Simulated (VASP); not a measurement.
# MgI2 in VASP: notebook

One slab, MgI2, is run at these levels: LDA; tasks: single point, relaxation of cell and atoms.

Everything below comes from runs of VASP 6.6.1. Logs are shortened: lines on timing, memory, paths and dates and some standing lists are left out, and cuts for length are marked.

## Step 1: The slab as given

The cell holds a slab with vacuum, 3 atoms: a = 4.072 Å, b = 4.072 Å, c = 30.680 Å, α = 90.00°, β = 90.00°, γ = 120.00°.

## Step 2: Single point, LDA

INCAR reads:

```
SYSTEM = MgI2
ALGO = Normal
DIPOL = 0.5 0.5 0.317
EDIFF = 1E-6
ENCUT = 520
IDIPOL = 3
ISIF = 2
ISMEAR = -1
LASPH = .True.
LCHARG = .True.
LDIPOL = .True.
LELF = .True.
LREAL = .False.
LVACPOTAV = .True.
LVHAR = .True.
LWAVE = .False.
NBANDS = 15
NELM = 100
PREC = Accurate
SIGMA = 0.05
```

KPOINTS reads:

```
k-points
0
Gamma
  6 6 1
  0 0 0
```

POSCAR reads:

```
MgI2
1.0
    4.0716927156      0.0000000000      0.0000000000
   -2.0358463578      3.5261893281      0.0000000000
    0.0000000000      0.0000000000     30.6800002912
I Mg
2 1
Direct
    0.0000000000      0.0000000000      0.3707976208
    0.6666666667      0.3333333333      0.2628399220
    0.3333333333      0.6666666667      0.3168187714
```

Potentials or basis: VASP PAW LDA potentials, release 64 (I, Mg).

Started as:

```sh
$ cat potpaw_LDA.64/I/POTCAR potpaw_LDA.64/Mg/POTCAR > POTCAR
$ mpirun -np 1 vasp_std > vasp.out
```

OUTCAR:

```text
SYSTEM = MgI2
   EDIFF = 1E-6
   ENCUT = 520
   ISIF = 2
   ISMEAR = -1
   LASPH = .True.
   LREAL = .False.
   NELM = 100
   PREC = Accurate

 ion  position               nearest neighbor table
   1  0.000  0.000  0.371-   3 2.88   3 2.88   3 2.88
   2  0.667  0.333  0.263-   3 2.88   3 2.88   3 2.88
   3  0.333  0.667  0.317-   2 2.88   1 2.88   2 2.88   1 2.88   1 2.88   2 2.88

  LATTYP: Found a hexagonal cell.
 ALAT       =     4.0716927156
 C/A-ratio  =     7.5349498192

  Lattice vectors:

 A1 = (   4.0716927156,   0.0000000000,   0.0000000000)
 A2 = (  -2.0358463578,   3.5261893281,   0.0000000000)
 A3 = (   0.0000000000,   0.0000000000,  30.6800002912)

Analysis of symmetry for initial positions (statically):
=====================================================================
 Subroutine PRICEL returns:
 Original cell was already a primitive cell.

 Routine SETGRP: Setting up the symmetry group for a
 hexagonal supercell.

 Subroutine GETGRP returns: Found 12 space group operations
 (whereof  6 operations were pure point group operations)
 out of a pool of 24 trial point group operations.

The static configuration has the point symmetry C_3v.
 The point group associated with its full space group is D_3d.

Analysis of symmetry for dynamics (positions and initial velocities):
=====================================================================
 Subroutine PRICEL returns:
 Original cell was already a primitive cell.

 Routine SETGRP: Setting up the symmetry group for a
 hexagonal supercell.

 Subroutine GETGRP returns: Found 12 space group operations
 (whereof  6 operations were pure point group operations)
 out of a pool of 24 trial point group operations.

The dynamic configuration has the point symmetry C_3v.
 The point group associated with its full space group is D_3d.

 Subroutine INISYM returns: Found 12 space group operations
 (whereof  6 operations are pure point group operations),
 and found     1 'primitive' translations

----------------------------------------------------------------------------------------

                                     Primitive cell

  volume of cell :     440.4899

  direct lattice vectors                    reciprocal lattice vectors
     4.071692716  0.000000000  0.000000000     0.245598101  0.141796130  0.000000000
    -2.035846358  3.526189328  0.000000000     0.000000000  0.283592260  0.000000000
     0.000000000  0.000000000 30.680000291     0.000000000  0.000000000  0.032594524

  length of vectors
     4.071692716  4.071692716 30.680000291     0.283592260  0.283592260  0.032594524

  position of ions in fractional coordinates (direct lattice)
     0.000000000  0.000000000  0.370797621
     0.666666667  0.333333333  0.262839922
     0.333333333  0.666666667  0.316818771

  ion indices of the primitive-cell ions
   primitive index   ion index
                 1           1
                 2           2
                 3           3

----------------------------------------------------------------------------------------

 KPOINTS: k-points

Automatic generation of k-mesh.
 Grid dimensions read from file:
 generate k-points for:    6    6    1

 Generating k-lattice:

  Cartesian coordinates                     Fractional coordinates (reciprocal lattice)
     0.040933017  0.023632688  0.000000000     0.166666667  0.000000000  0.000000000
     0.000000000  0.047265377  0.000000000     0.000000000  0.166666667  0.000000000
     0.000000000  0.000000000  0.032594524     0.000000000  0.000000000  1.000000000

  Length of vectors
     0.047265377  0.047265377  0.032594524

  Shift w.r.t. Gamma in fractional coordinates (k-lattice)
     0.000000000  0.000000000  0.000000000

 Subroutine IBZKPT returns following result:
 ===========================================

 Found      7 irreducible k-points:

 Following reciprocal coordinates:
            Coordinates               Weight
  0.000000  0.000000  0.000000      1.000000
  0.166667  0.000000  0.000000      6.000000
  0.333333  0.000000  0.000000      6.000000
  0.500000  0.000000  0.000000      3.000000
  0.166667  0.166667  0.000000      6.000000
  0.333333  0.166667  0.000000     12.000000
  0.333333  0.333333  0.000000      2.000000
   k-points           NKPTS =      7   k-points in BZ     NKDIM =      7   number of bands    NBANDS=     15
   number of dos      NEDOS =    301   number of ions     NIONS =      3
   total plane-waves  NPLWV = 216000
   dimension x,y,z NGX =    30 NGY =   30 NGZ =  240
   dimension x,y,z NGXF=    60 NGYF=   60 NGZF=  480
   ions per type =               2   1
   NGX,Y,Z   is equivalent  to a cutoff of  12.25, 12.25, 13.00 a.u.
   NGXF,Y,Z  is equivalent  to a cutoff of  24.50, 24.50, 26.01 a.u.
 SYSTEM =  MgI2
   PREC   = accura    normal or accurate (medium, high low for compatibility)
   ISTART =      0    job   : 0-new  1-cont  2-samecut
   ICHARG =      2    charge: 1-file 2-atom 10-const
   ISPIN  =      1    spin polarized calculation?
   LNONCOLLINEAR =      F non collinear calculations
   LSORBIT =      F    spin-orbit coupling
   LASPH  =      T    aspherical Exc in radial PAW
   ENCUT  =  520.0 eV  38.22 Ry    6.18 a.u.   7.57  7.57 57.04*2*pi/ulx,y,z
   NELM   =    100;   NELMIN=  2; NELMDL= -5     # of ELM steps
   EDIFF  = 0.1E-05   stopping-criterion for ELM
   LREAL  =      F    real-space projection
   EDIFFG = 0.1E-04   stopping-criterion for IOM
   NSW    =      0    number of steps for IOM
   IBRION =     -1    ionic relax: 0-MD 1-quasi-New 2-CG
   NFREE  =      0    steps in history (QN), initial steepest desc. (CG)
   ISIF   =      2    stress and relaxation
   ISYM   =      2    0-nonsym 1-usesym 2-fastsym
   POTIM  = 0.5000    time-step for ionic-motion
   TEBEG  =    0.0;   TEEND  =   0.0 temperature during run
   PSTRESS=    0.0 pullay stress
   NELECT =      16.0000    total number of electrons
   NUPDOWN=      -1.0000    fix difference up-down
   EMIN   =  10.00;   EMAX   =-10.00  energy-range for DOS
   EFERMI =   0.00;   METHOD = LEGACY
   ISMEAR =    -1;   SIGMA  =   0.05  broadening in eV -4-tet -1-fermi 0-gaus
   EFERMI_NEDOS =   21; number of points for ismear=-14 and -15
   IALGO  =     38    algorithm
   IMIX   =      4    mixing-type and parameters
     AMIX     =   0.40;   BMIX     =  1.00
     AMIX_MAG =   1.60;   BMIX_MAG =  1.00
  volume/ion in A,a.u.               =     146.83       990.86
  Fermi-wavevector in a.u.,A,eV,Ry     =   0.542171  1.024554  3.999422  0.293949
  Thomas-Fermi vector in A             =   1.570081
   LORBIT       =      0    0 simple, 1 ext, 2 COOP (PROOUT), +10 PAW based schemes
   GGA     = CA    functional components
   LHFCALC =     F    Hartree Fock is set to
   AEXX    =    0.0000 exact exchange contribution
   IVDW    =     0    specifies the selected vdW correction
   LEPSILON=     F    determine dielectric tensor
   LRPA    =     F    only Hartree local field effects (RPA)
 non-spin polarized calculation
  energy-cutoff  :      520.00
  volume of cell :      440.49
 maximum number of plane-waves:     11937
   NGX = 15   NGY = 15   NGZ =115

 dipolmoment           0.000000      0.000000     -0.000000 electrons x Angstroem

 number of electron      15.9999998 magnetization

 dipolmoment           0.000000      0.000000      0.000001 electrons x Angstroem

 Free energy of the ion-electron system (eV)
  ---------------------------------------------------
  ext. energy  EPLUGINS =         0.00000000
  ---------------------------------------------------
  free energy    TOTEN  =        -8.99065628 eV

  energy without entropy =       -8.99065628  energy(sigma->0) =       -8.99065628

 E-fermi :  -3.3832     XC(G=0):  -2.2543

 val. band max:       -4.4784152791   @ k =   0.0000   0.0000   0.0000
 cond. band min:      -0.9711843865   @ k =   0.5000   0.0000   0.0000
 fundamental gap:      3.5072308926
 Fermi energy:        -3.3831810839

 k-point     1 :       0.0000    0.0000    0.0000
  band No.  band energies     occupation
      1     -16.6517      2.00000
      2     -16.0655      2.00000
      3      -7.7573      2.00000
      4      -5.3102      2.00000
      5      -4.7796      2.00000
      6      -4.7796      2.00000
      7      -4.4784      2.00000
      8      -4.4784      2.00000
      9      -0.4220      0.00000
     10       0.3253      0.00000
     11       1.5800      0.00000
     12       1.6156      0.00000
     13       2.0630      0.00000
     14       2.2124      0.00000
     15       2.2124      0.00000

 k-point     2 :       0.1667    0.0000    0.0000
  band No.  band energies     occupation
      1     -16.4981      2.00000
      2     -15.9687      2.00000
      3      -7.6275      2.00000
      4      -5.9593      2.00000
      5      -5.3807      2.00000
      6      -5.1344      2.00000
      7      -5.1036      2.00000
      8      -4.5819      2.00000
      9       0.2837      0.00000
     10       0.8995      0.00000
     11       1.6116      0.00000
     12       1.7064      0.00000
     13       2.2943      0.00000
     14       2.4345      0.00000
     15       2.6521      0.00000

 k-point     3 :       0.3333    0.0000    0.0000
  band No.  band energies     occupation
      1     -16.1343      2.00000
      2     -15.7803      2.00000
      3      -7.8050      2.00000
      4      -7.2386      2.00000
      5      -6.2004      2.00000
      6      -5.5690      2.00000
      7      -5.1706      2.00000
      8      -4.8631      2.00000
      9      -0.4953      0.00000
     10       0.8401      0.00000
     11       1.3729      0.00000
     12       2.3349      0.00000
     13       2.6232      0.00000
     14       3.0253      0.00000
     15       3.3170      0.00000

 k-point     4 :       0.5000    0.0000    0.0000
  band No.  band energies     occupation
      1     -15.8865      2.00000
      2     -15.7200      2.00000
      3      -8.3006      2.00000
      4      -7.6621      2.00000
      5      -6.0307      2.00000
      6      -5.7601      2.00000
      7      -5.3201      2.00000
      8      -5.0035      2.00000
      9      -0.9712      0.00000
     10       0.8363      0.00000
     11       0.9412      0.00000
     12       1.9146      0.00000
     13       2.9558      0.00000
     14       3.9991      0.00000
     15       4.1020      0.00000

 k-point     5 :       0.1667    0.1667    0.0000
  band No.  band energies     occupation
      1     -16.2369      2.00000
      2     -15.8240      2.00000
      3      -7.5905      2.00000
      4      -6.7780      2.00000
      5      -6.3425      2.00000
      6      -5.3967      2.00000
      7      -5.3132      2.00000
      8      -4.9889      2.00000
      9       0.3588      0.00000
     10       1.3861      0.00000
     11       1.6329      0.00000
     12       2.1903      0.00000
     13       2.6864      0.00000
     14       2.7601      0.00000
     15       2.9614      0.00000

 k-point     6 :       0.3333    0.1667    0.0000
  band No.  band energies     occupation
      1     -15.9041      2.00000
      2     -15.7064      2.00000
      3      -8.0287      2.00000
      4      -7.4201      2.00000
      5      -6.4793      2.00000
      6      -6.0594      2.00000
      7      -5.4998      2.00000
      8      -5.1464      2.00000
      9      -0.2295      0.00000
     10       1.4269      0.00000
     11       1.8477      0.00000
     12       2.1066      0.00000
     13       2.6165      0.00000
     14       3.5314      0.00000
     15       4.0969      0.00000

 k-point     7 :       0.3333    0.3333    0.0000
  band No.  band energies     occupation
      1     -15.7261      2.00000
      2     -15.7261      2.00000
      3      -7.8822      2.00000
      4      -7.1791      2.00000
      5      -7.1791      2.00000
      6      -6.6524      2.00000
      7      -5.3793      2.00000
      8      -5.3793      2.00000
      9      -0.1101      0.00000
     10       1.8351      0.00000
     11       1.8351      0.00000
     12       3.4899      0.00000
     13       3.5277      0.00000
     14       3.8897      0.00000
     15       3.8897      0.00000

------------------------ aborting loop because EDIFF is reached ----------------------------------------

  FORCE on cell =-STRESS in cart. coord.  units (eV):
  Direction    XX          YY          ZZ          XY          YZ          ZX
  --------------------------------------------------------------------------------------
  -------------------------------------------------------------------------------------
  Total       -0.0722526     -0.0722526     -0.0427524      0.0000000      0.0000000      0.0000000
  in kB       -0.2628017     -0.2628017     -0.1555017      0.0000000      0.0000000      0.0000000
  external PRESSURE =      -0.2270350 kB  Pullay stress =       0.0000000 kB

 VOLUME and BASIS-vectors are now :
 -----------------------------------------------------------------------------
  energy-cutoff  :      520.00
  volume of cell :      440.49
      direct lattice vectors                 reciprocal lattice vectors
     4.071692716  0.000000000  0.000000000     0.245598101  0.141796130  0.000000000
    -2.035846358  3.526189328  0.000000000     0.000000000  0.283592260  0.000000000
     0.000000000  0.000000000 30.680000291     0.000000000  0.000000000  0.032594524

 POSITION                                       TOTAL-FORCE (eV/Angst)
 -----------------------------------------------------------------------------------
      0.00000      0.00000     11.37607         0.000000     -0.000000     -0.012086
      2.03585      1.17540      8.06393        -0.000000      0.000000      0.012086
     -0.00000      2.35079      9.72000        -0.000000      0.000000     -0.000000
 -----------------------------------------------------------------------------------
    total drift:                               -0.000000      0.000000      0.000016

  FREE ENERGIE OF THE ION-ELECTRON SYSTEM (eV)
  ---------------------------------------------------
  free  energy   TOTEN  =        -8.9906562826 eV

  energy  without entropy=       -8.9906562825  energy(sigma->0) =       -8.99065628

 vacuum level on the upper side and lower side of the slab         2.005         2.005
```

It took 50 s on 1 thread of Intel Xeon 6975P-C (Granite Rapids), shared host; peak memory 0.38 GiB.

Results:

```yaml
Free_energy: -8.9907 eV
Largest_force: 0.012 eV/Å
Band_gap_on_the_k_mesh: 3.51 eV, indirect (least direct gap 4.03 eV)
Ionisation_potential_of_the_upper_face: 6.48 eV
```

Forces on the atoms (eV/Å):
```
I    0.000  0.000 -0.012
I    0.000  0.000  0.012
Mg   0.000  0.000  0.000
```

Caveat: spin-orbit coupling is left out, which moves the levels of the heavy elements.

(Part 1 of 2 ends here.)
